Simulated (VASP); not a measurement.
# BN: what each functional gives, and what it costs, part 6 of 8

Wanted: bands and gap of BN from one functional after another. LASPH is on for some levels and off for others; the table marks which. The start is a cell from a database of measured crystal structures.

VASP 6.6.1, plane waves and PAW; the level of theory is named at each step.

So far, least gap on mesh and path (eV): step 2 (bands, level LDA) 4.05; step 6 (bands, level TB-mBJ) 6.00; step 7 (bands, level SCAN) 4.74; step 9 (bands, level HSE06) 5.58; step 10 (bands, level B3LYP) 5.97.

## 11. Dielectric constant for the exchange share

This step: PBE; plane waves and PAW (B, N) (VASP 6.6.1).

The share of exact exchange of the next level is the inverse of the dielectric constant, which this PBE response run supplies.

Contents of INCAR:

```
SYSTEM = BN
PREC = Accurate
ENCUT = 520
EDIFF = 1E-08
NELM = 100
ISMEAR = 0
SIGMA = 0.01
LREAL = .FALSE.
ALGO = Normal
GGA = PE
NBANDS = 14
LORBIT = 11
LWAVE = .FALSE.
LCHARG = .FALSE.
KPAR = 8
LEPSILON = .TRUE.
```

Contents of POSCAR:

```
BN
1.0
    2.5039900000      0.0000000000      0.0000000000
   -1.2519950000      2.1685189508      0.0000000000
    0.0000000000      0.0000000000      6.6612000000
B N
2 2
Direct
    0.3333333333      0.6666666667      0.2500000000
    0.6666666667      0.3333333333      0.7500000000
    0.3333333333      0.6666666667      0.7500000000
    0.6666666667      0.3333333333      0.2500000000
```

Contents of KPOINTS:

```
Automatic mesh
0
Gamma
19 19 6
0 0 0
```

The projector-augmented-wave data sets are B and N (PBE family, release 64).

Started as:

```
$ mpirun -np 8 vasp_std
```

Numbers of over 12 decimals in the logs are rounded to 6 here.

Log:

```text
[... set-up lines as in an earlier step ...]
 entering main loop
       N       E                     dE             d eps       ncg     rms          rms(c)
DAV:   1     0.568731117948E+02    0.56873E+02   -0.82033E+03  4496   0.106E+03
DAV:   2    -0.347261445300E+02   -0.91599E+02   -0.82496E+02  6342   0.242E+02
DAV:   3    -0.386854516819E+02   -0.39593E+01   -0.39367E+01  5872   0.511E+01
DAV:   4    -0.387182042464E+02   -0.32753E-01   -0.32743E-01  5316   0.513E+00
DAV:   5    -0.387185899985E+02   -0.38575E-03   -0.38567E-03  5866   0.536E-01    0.113E+01
DAV:   6    -0.355103720521E+02    0.32082E+01   -0.63599E+00  5512   0.200E+01    0.508E+00
DAV:   7    -0.352279682623E+02    0.28240E+00   -0.54256E-01  5704   0.594E+00    0.314E+00
DAV:   8    -0.351515232468E+02    0.76445E-01   -0.26277E-01  5368   0.363E+00    0.445E-01
DAV:   9    -0.351474996969E+02    0.40235E-02   -0.15194E-02  5128   0.103E+00    0.191E-01
DAV:  10    -0.351484241659E+02   -0.92447E-03   -0.12745E-03  5014   0.292E-01    0.344E-02
DAV:  11    -0.351485323039E+02   -0.10814E-03   -0.11847E-04  5560   0.939E-02    0.245E-02
DAV:  12    -0.351485393922E+02   -0.70883E-05   -0.28567E-05  4816   0.417E-02    0.366E-03
DAV:  13    -0.351485395248E+02   -0.13260E-06   -0.10180E-06  5974   0.795E-03    0.947E-04
DAV:  14    -0.351485396334E+02   -0.10855E-06   -0.16843E-07  4864   0.309E-03    0.252E-04
DAV:  15    -0.351485396342E+02   -0.80126E-09   -0.34808E-09  4568   0.499E-04
   1 F= -.35148540E+02 E0= -.35148540E+02  d E =-.344606E-28
 Linear response reoptimize wavefunctions to high precision
DAV:   1    -0.351485396317E+02    0.24950E-08   -0.46984E-10  3776   0.228E-04
DAV:   2    -0.351485396317E+02   -0.25011E-10   -0.41468E-11  2714   0.602E-05
 Linear response G [H, r] |phi>, progress :
  Direction:   1
       N       E                     dE             d eps       ncg     rms
RMM:   1    -0.575634306376E+02   -0.57563E+02    0.50651E+01  9661   0.700E+01
RMM:   2    -0.573606887328E+02    0.20274E+00   -0.27432E+00  7440   0.147E+01
RMM:   3    -0.573978166876E+02   -0.37128E-01   -0.24176E-02  8068   0.127E+00
RMM:   4    -0.573992017216E+02   -0.13850E-02   -0.49926E-04  8491   0.184E-01
RMM:   5    -0.573992293188E+02   -0.27597E-04   -0.12473E-05  8437   0.274E-02
RMM:   6    -0.573992308040E+02   -0.14851E-05   -0.20345E-06  8515   0.475E-03
RMM:   7    -0.573992308540E+02   -0.50001E-07   -0.78551E-06  8138   0.121E-03
RMM:   8    -0.573992308511E+02    0.28951E-08   -0.12509E-05  6253   0.551E-04
RMM:   9    -0.573992308560E+02   -0.49775E-08   -0.13263E-05  5603   0.469E-04
RMM:  10    -0.573992308762E+02   -0.20129E-07   -0.11699E-05  5090   0.455E-04
RMM:  11    -0.573992308750E+02    0.11177E-08   -0.12713E-05  4759   0.455E-04
RMM:  12    -0.573992308778E+02   -0.27771E-08   -0.11303E-05  4421   0.455E-04
 Linear response G [H, r] |phi>, progress :
  Direction:   2
       N       E                     dE             d eps       ncg     rms
RMM:   1    -0.609919159783E+02   -0.60992E+02   -0.15433E+01  9157   0.666E+01
RMM:   2    -0.611099261924E+02   -0.11801E+00   -0.17435E+00  7526   0.119E+01
RMM:   3    -0.611314512955E+02   -0.21525E-01   -0.16674E-02  7990   0.101E+00
RMM:   4    -0.611320328785E+02   -0.58158E-03   -0.27466E-04  8277   0.142E-01
RMM:   5    -0.611320457026E+02   -0.12824E-04   -0.46607E-06  8335   0.198E-02
RMM:   6    -0.611320463744E+02   -0.67174E-06    0.16654E-08  8425   0.326E-03
RMM:   7    -0.611320464306E+02   -0.56247E-07   -0.28651E-08  7838   0.789E-04
RMM:   8    -0.611320464476E+02   -0.16960E-07   -0.13818E-08  5977   0.398E-04
RMM:   9    -0.611320464542E+02   -0.66836E-08   -0.38353E-07  5269   0.357E-04
RMM:  10    -0.611320464547E+02   -0.46826E-09   -0.86373E-07  4789   0.355E-04
RMM:  11    -0.611320464657E+02   -0.10984E-07    0.93969E-07  4561   0.355E-04
RMM:  12    -0.611320464675E+02   -0.18059E-08    0.51334E-06  4314   0.355E-04
 Linear response G [H, r] |phi>, progress :
  Direction:   3
       N       E                     dE             d eps       ncg     rms
RMM:   1    -0.559810752452E+02   -0.55981E+02    0.10757E+02  8431   0.789E+01
RMM:   2    -0.588533425568E+02   -0.28723E+01   -0.17766E+00  7276   0.107E+01
RMM:   3    -0.588776712126E+02   -0.24329E-01   -0.24184E-02  7711   0.999E-01
RMM:   4    -0.588782318873E+02   -0.56067E-03   -0.75533E-04  8016   0.177E-01
RMM:   5    -0.588782437823E+02   -0.11895E-04   -0.22462E-05  7969   0.241E-02
RMM:   6    -0.588782442158E+02   -0.43345E-06   -0.50949E-06  7821   0.494E-03
RMM:   7    -0.588782442733E+02   -0.57563E-07   -0.46098E-06  6733   0.120E-03
RMM:   8    -0.588782443038E+02   -0.30440E-07   -0.47922E-06  6300   0.564E-04
RMM:   9    -0.588782443082E+02   -0.44592E-08   -0.48729E-06  5246   0.446E-04
RMM:  10    -0.588782443093E+02   -0.10558E-08   -0.49272E-06  4722   0.428E-04
RMM:  11    -0.588782443104E+02   -0.11585E-08   -0.49933E-06  4473   0.427E-04
RMM:  12    -0.588782443104E+02    0.72653E-10   -0.49357E-06  3974   0.427E-04
 Linear response to external field (no local field effect), progress :
  Direction:   1
       N       E                     dE             d eps       ncg     rms          rms(c)
RMM:   1    -0.412964825004E+00   -0.41296E+00   -0.18657E+00  8860   0.311E+00
RMM:   2    -0.424077594544E+00   -0.11113E-01   -0.36462E-03  7593   0.353E-01
RMM:   3    -0.424111451797E+00   -0.33857E-04   -0.45221E-05  7811   0.315E-02
RMM:   4    -0.424111990807E+00   -0.53901E-06   -0.67472E-07  8180   0.446E-03
RMM:   5    -0.424111998294E+00   -0.74872E-08   -0.15113E-08  7639   0.536E-04
 change of polarisation eV/A/(eV/A) component  1 :     0.848     0.211    -0.024
 dielectric tensor                  component  1 :     5.244     1.056    -0.118
 Linear response to external field (no local field effect), progress :
  Direction:   2
       N       E                     dE             d eps       ncg     rms          rms(c)
RMM:   1    -0.334003895465E+00   -0.33400E+00   -0.13251E+00  8614   0.298E+00
RMM:   2    -0.342724026546E+00   -0.87201E-02   -0.27025E-03  7618   0.324E-01
RMM:   3    -0.342754166582E+00   -0.30140E-04   -0.35749E-05  7842   0.287E-02
RMM:   4    -0.342754648260E+00   -0.48168E-06   -0.62370E-07  8202   0.440E-03
RMM:   5    -0.342754654903E+00   -0.66435E-08   -0.12254E-08  7573   0.521E-04
 change of polarisation eV/A/(eV/A) component  2 :     0.211     0.686    -0.031
 dielectric tensor                  component  2 :     1.056     4.430    -0.154
 Linear response to external field (no local field effect), progress :
  Direction:   3
       N       E                     dE             d eps       ncg     rms          rms(c)
RMM:   1    -0.196708510758E+00   -0.19671E+00   -0.46814E-01  8887   0.238E+00
RMM:   2    -0.199871258043E+00   -0.31627E-02   -0.26792E-03  7394   0.384E-01
RMM:   3    -0.199894769122E+00   -0.23511E-04   -0.25662E-05  7546   0.276E-02
RMM:   4    -0.199895100952E+00   -0.33183E-06   -0.41495E-07  7743   0.394E-03
RMM:   5    -0.199895105584E+00   -0.46320E-08   -0.13103E-08  7154   0.413E-04
 change of polarisation eV/A/(eV/A) component  3 :    -0.024    -0.031     0.400
 dielectric tensor                  component  3 :    -0.118    -0.154     3.000
 Linear response to external field, progress :
  Direction:   1
       N       E                     dE             d eps       ncg     rms          rms(c)
RMM:   1    -0.373964668006E+00   -0.37396E+00   -0.16002E+00 21609   0.297E+00
RMM:   2    -0.383401686374E+00   -0.94370E-02   -0.31213E-03 18769   0.328E-01    0.846E-01
RMM:   3    -0.379562149856E+00    0.38395E-02   -0.56401E-03 19293   0.522E-01    0.500E-01
RMM:   4    -0.394919673966E+00   -0.15358E-01   -0.78999E-03 19234   0.624E-01    0.846E-02
RMM:   5    -0.398379653840E+00   -0.34600E-02   -0.19356E-04 19606   0.108E-01    0.900E-03
RMM:   6    -0.398581389519E+00   -0.20174E-03   -0.31774E-06 20616   0.124E-02    0.415E-03
RMM:   7    -0.398802274574E+00   -0.22089E-03   -0.10972E-06 19746   0.769E-03    0.434E-04
RMM:   8    -0.398810228736E+00   -0.79542E-05   -0.83732E-08 21132   0.800E-04    0.186E-04
RMM:   9    -0.398812385378E+00   -0.21566E-05   -0.23903E-07 19749   0.482E-04    0.156E-05
RMM:  10    -0.398812234332E+00    0.15105E-06   -0.20415E-08 14107   0.709E-05    0.629E-06
 change of polarisation eV/A/(eV/A) component  1 :     0.748     0.040     0.007
 dielectric tensor                  component  1 :     4.741     0.202     0.033
 Linear response to external field, progress :
  Direction:   2
       N       E                     dE             d eps       ncg     rms          rms(c)
RMM:   1    -0.373711840796E+00   -0.37371E+00   -0.15977E+00 22010   0.299E+00
RMM:   2    -0.383400701023E+00   -0.96889E-02   -0.31718E-03 18867   0.330E-01    0.846E-01
RMM:   3    -0.379563993458E+00    0.38367E-02   -0.56356E-03 19414   0.522E-01    0.500E-01
RMM:   4    -0.394903577734E+00   -0.15340E-01   -0.79257E-03 19351   0.624E-01    0.846E-02
RMM:   5    -0.398382161919E+00   -0.34786E-02   -0.19476E-04 19716   0.107E-01    0.907E-03
RMM:   6    -0.398574269626E+00   -0.19211E-03   -0.40092E-07 20641   0.122E-02    0.427E-03
RMM:   7    -0.398800979865E+00   -0.22671E-03   -0.12297E-06 19792   0.786E-03    0.430E-04
RMM:   8    -0.398809287925E+00   -0.83081E-05   -0.73385E-07 21089   0.742E-04    0.186E-04
RMM:   9    -0.398812095772E+00   -0.28078E-05   -0.38425E-07 18968   0.443E-04    0.207E-05
RMM:  10    -0.398812355406E+00   -0.25963E-06   -0.68432E-10 15301   0.887E-05    0.823E-06
 change of polarisation eV/A/(eV/A) component  2 :     0.040     0.748    -0.025
 dielectric tensor                  component  2 :     0.202     4.741    -0.124
 Linear response to external field, progress :
  Direction:   3
       N       E                     dE             d eps       ncg     rms          rms(c)
RMM:   1    -0.196708510758E+00   -0.19671E+00   -0.46814E-01  8887   0.238E+00
RMM:   2    -0.199871242226E+00   -0.31627E-02   -0.26790E-03  7394   0.384E-01    0.664E-01
RMM:   3    -0.176394647304E+00    0.23477E-01   -0.19336E-02  6874   0.855E-01    0.343E-01
RMM:   4    -0.180563490052E+00   -0.41688E-02   -0.18716E-02  7226   0.826E-01    0.108E-01
RMM:   5    -0.186173916834E+00   -0.56104E-02   -0.44566E-04  7486   0.159E-01    0.121E-02
RMM:   6    -0.186483308649E+00   -0.30939E-03   -0.11127E-05  7779   0.187E-02    0.566E-03
RMM:   7    -0.186754203981E+00   -0.27090E-03   -0.20216E-06  7538   0.106E-02    0.904E-04
RMM:   8    -0.186781514711E+00   -0.27311E-04   -0.98614E-08  7725   0.206E-03    0.266E-04
RMM:   9    -0.186774532584E+00    0.69821E-05   -0.13948E-08  7825   0.706E-04    0.332E-05
RMM:  10    -0.186774521352E+00    0.11232E-07   -0.21591E-09  6491   0.107E-04    0.104E-05
RMM:  11    -0.186774674316E+00   -0.15296E-06   -0.21972E-09  4852   0.565E-05    0.225E-06
 change of polarisation eV/A/(eV/A) component  3 :    -0.024    -0.031     0.335
 dielectric tensor                  component  3 :    -0.118    -0.154     2.675
 Born effective charges drift removed
```

The job ended after 2.5 min (8 MPI ranks of AMD EPYC 7R43, shared host; peak memory 4.1 GiB).

Parts of OUTCAR (step 11):

```text
   k-points           NKPTS =    160   k-points in BZ     NKDIM =    160   number of bands    NBANDS=     14

   NELECT =      16.0000    total number of electrons

  Total        0.8694268      0.8694268      0.6099375     -0.0000000      0.0000000      0.0000000
  in kB       38.5119315     38.5119315     27.0176548     -0.0000000      0.0000000      0.0000000
  external PRESSURE =      34.6805060 kB  Pullay stress =       0.0000000 kB

 POSITION                                       TOTAL-FORCE (eV/Angst)
 -----------------------------------------------------------------------------------
     -0.00000      1.44568      1.66530         0.000000      0.000000     -0.000000
      1.25200      0.72284      4.99590        -0.000000      0.000000     -0.000000
     -0.00000      1.44568      4.99590        -0.000000      0.000000      0.000000
      1.25200      0.72284      1.66530        -0.000000      0.000000     -0.000000
 -----------------------------------------------------------------------------------
    total drift:                               -0.000000      0.000000      0.000000

 MACROSCOPIC STATIC DIELECTRIC TENSOR (including local field effects in DFT)
 ------------------------------------------------------
           4.741293     0.000000     0.000000
           0.000000     4.741293     0.000000
           0.000000     0.000000     2.675226
 ------------------------------------------------------

 PIEZOELECTRIC TENSOR (including local field effects)  for field in x, y, z        (C/m^2)
          XX          YY          ZZ          XY          YZ          ZX
  --------------------------------------------------------------------------------
  x     0.00000     0.00000     0.00000     0.00000     0.00000     0.00000
  y     0.00000     0.00000     0.00000     0.00000     0.00000     0.00000
  z     0.00000     0.00000     0.00000     0.00000     0.00000     0.00000

 BORN EFFECTIVE CHARGES (including local field effects) (in |e|, cummulative output)
 ---------------------------------------------------------------------------------
 ion    1
    1     2.70957     0.00000     0.00000
    2     0.00000     2.70957     0.00000
    3     0.00000     0.00000     0.74098
 ion    2
    1     2.70957     0.00000     0.00000
    2     0.00000     2.70957     0.00000
    3     0.00000     0.00000     0.74098
 ion    3
    1    -2.70957     0.00000     0.00000
    2     0.00000    -2.70957     0.00000
    3     0.00000     0.00000    -0.74098
 ion    4
    1    -2.70957     0.00000     0.00000
    2     0.00000    -2.70957     0.00000
    3     0.00000     0.00000    -0.74098

[... 7 parts as in an earlier step ...]

[... 3 further parts left out ...]
```

Energies printed during the response cycles are not total energies of the cell.

Numbers from this step:

```yaml
irreducible_k_points: 160
fermi_energy: 2.347 eV
pressure: 3.468 GPa
valence_top_at_k: 0.3158, 0.3158, 0
conduction_bottom_at_k: 0.4737, 0.05263, 0
least_direct_gap_at_k: 0.3158, 0.3158, 0.3333
gap_on_the_k_mesh: 4.276 eV
least_direct_gap_on_the_k_mesh: 4.663 eV
```

Electronic dielectric tensor with local fields:

```
4.74 0.00 0.00
0.00 4.74 0.00
0.00 0.00 2.68
```

Born effective charge (e), principal values of the symmetric part by kind of site:

| atom | atoms with these values | low | middle | high | mean |
| --- | --- | --- | --- | --- | --- |
| B1 | 2 | 0.74 | 2.71 | 2.71 | 2.05 |
| N3 | 2 | -2.71 | -2.71 | -0.74 | -2.05 |

In full for N3:

```
-2.71  0.00  0.00
 0.00 -2.71  0.00
 0.00  0.00 -0.74
```

The Born charges sum to zero; the printed set may have that rule imposed, so this is no test. The Born charge of N depends strongly on direction, from -2.71 to -0.74 e, beside a nominal -3.

(Part 6 of 8 ends here.)

[Lines on the potential files, build, host, timing and source positions are cut from VASP's logs without a mark.]

[Logs are printed without paths, hosts, clocks, repeated set-up lines and the standing remarks that a program may print on its own settings, such as how far it seeks lower states.]

[Hosts, paths, dates, database ids (printed as entryN), source tags and the programs' standing remarks are cut or masked in the printed files.]

[A measured line is paired with the nearest computed mode of its activity, which favours agreement.]

[In band tables of VASP the shares of atoms and orbitals are scaled to a sum of 1 inside the atoms' spheres.]
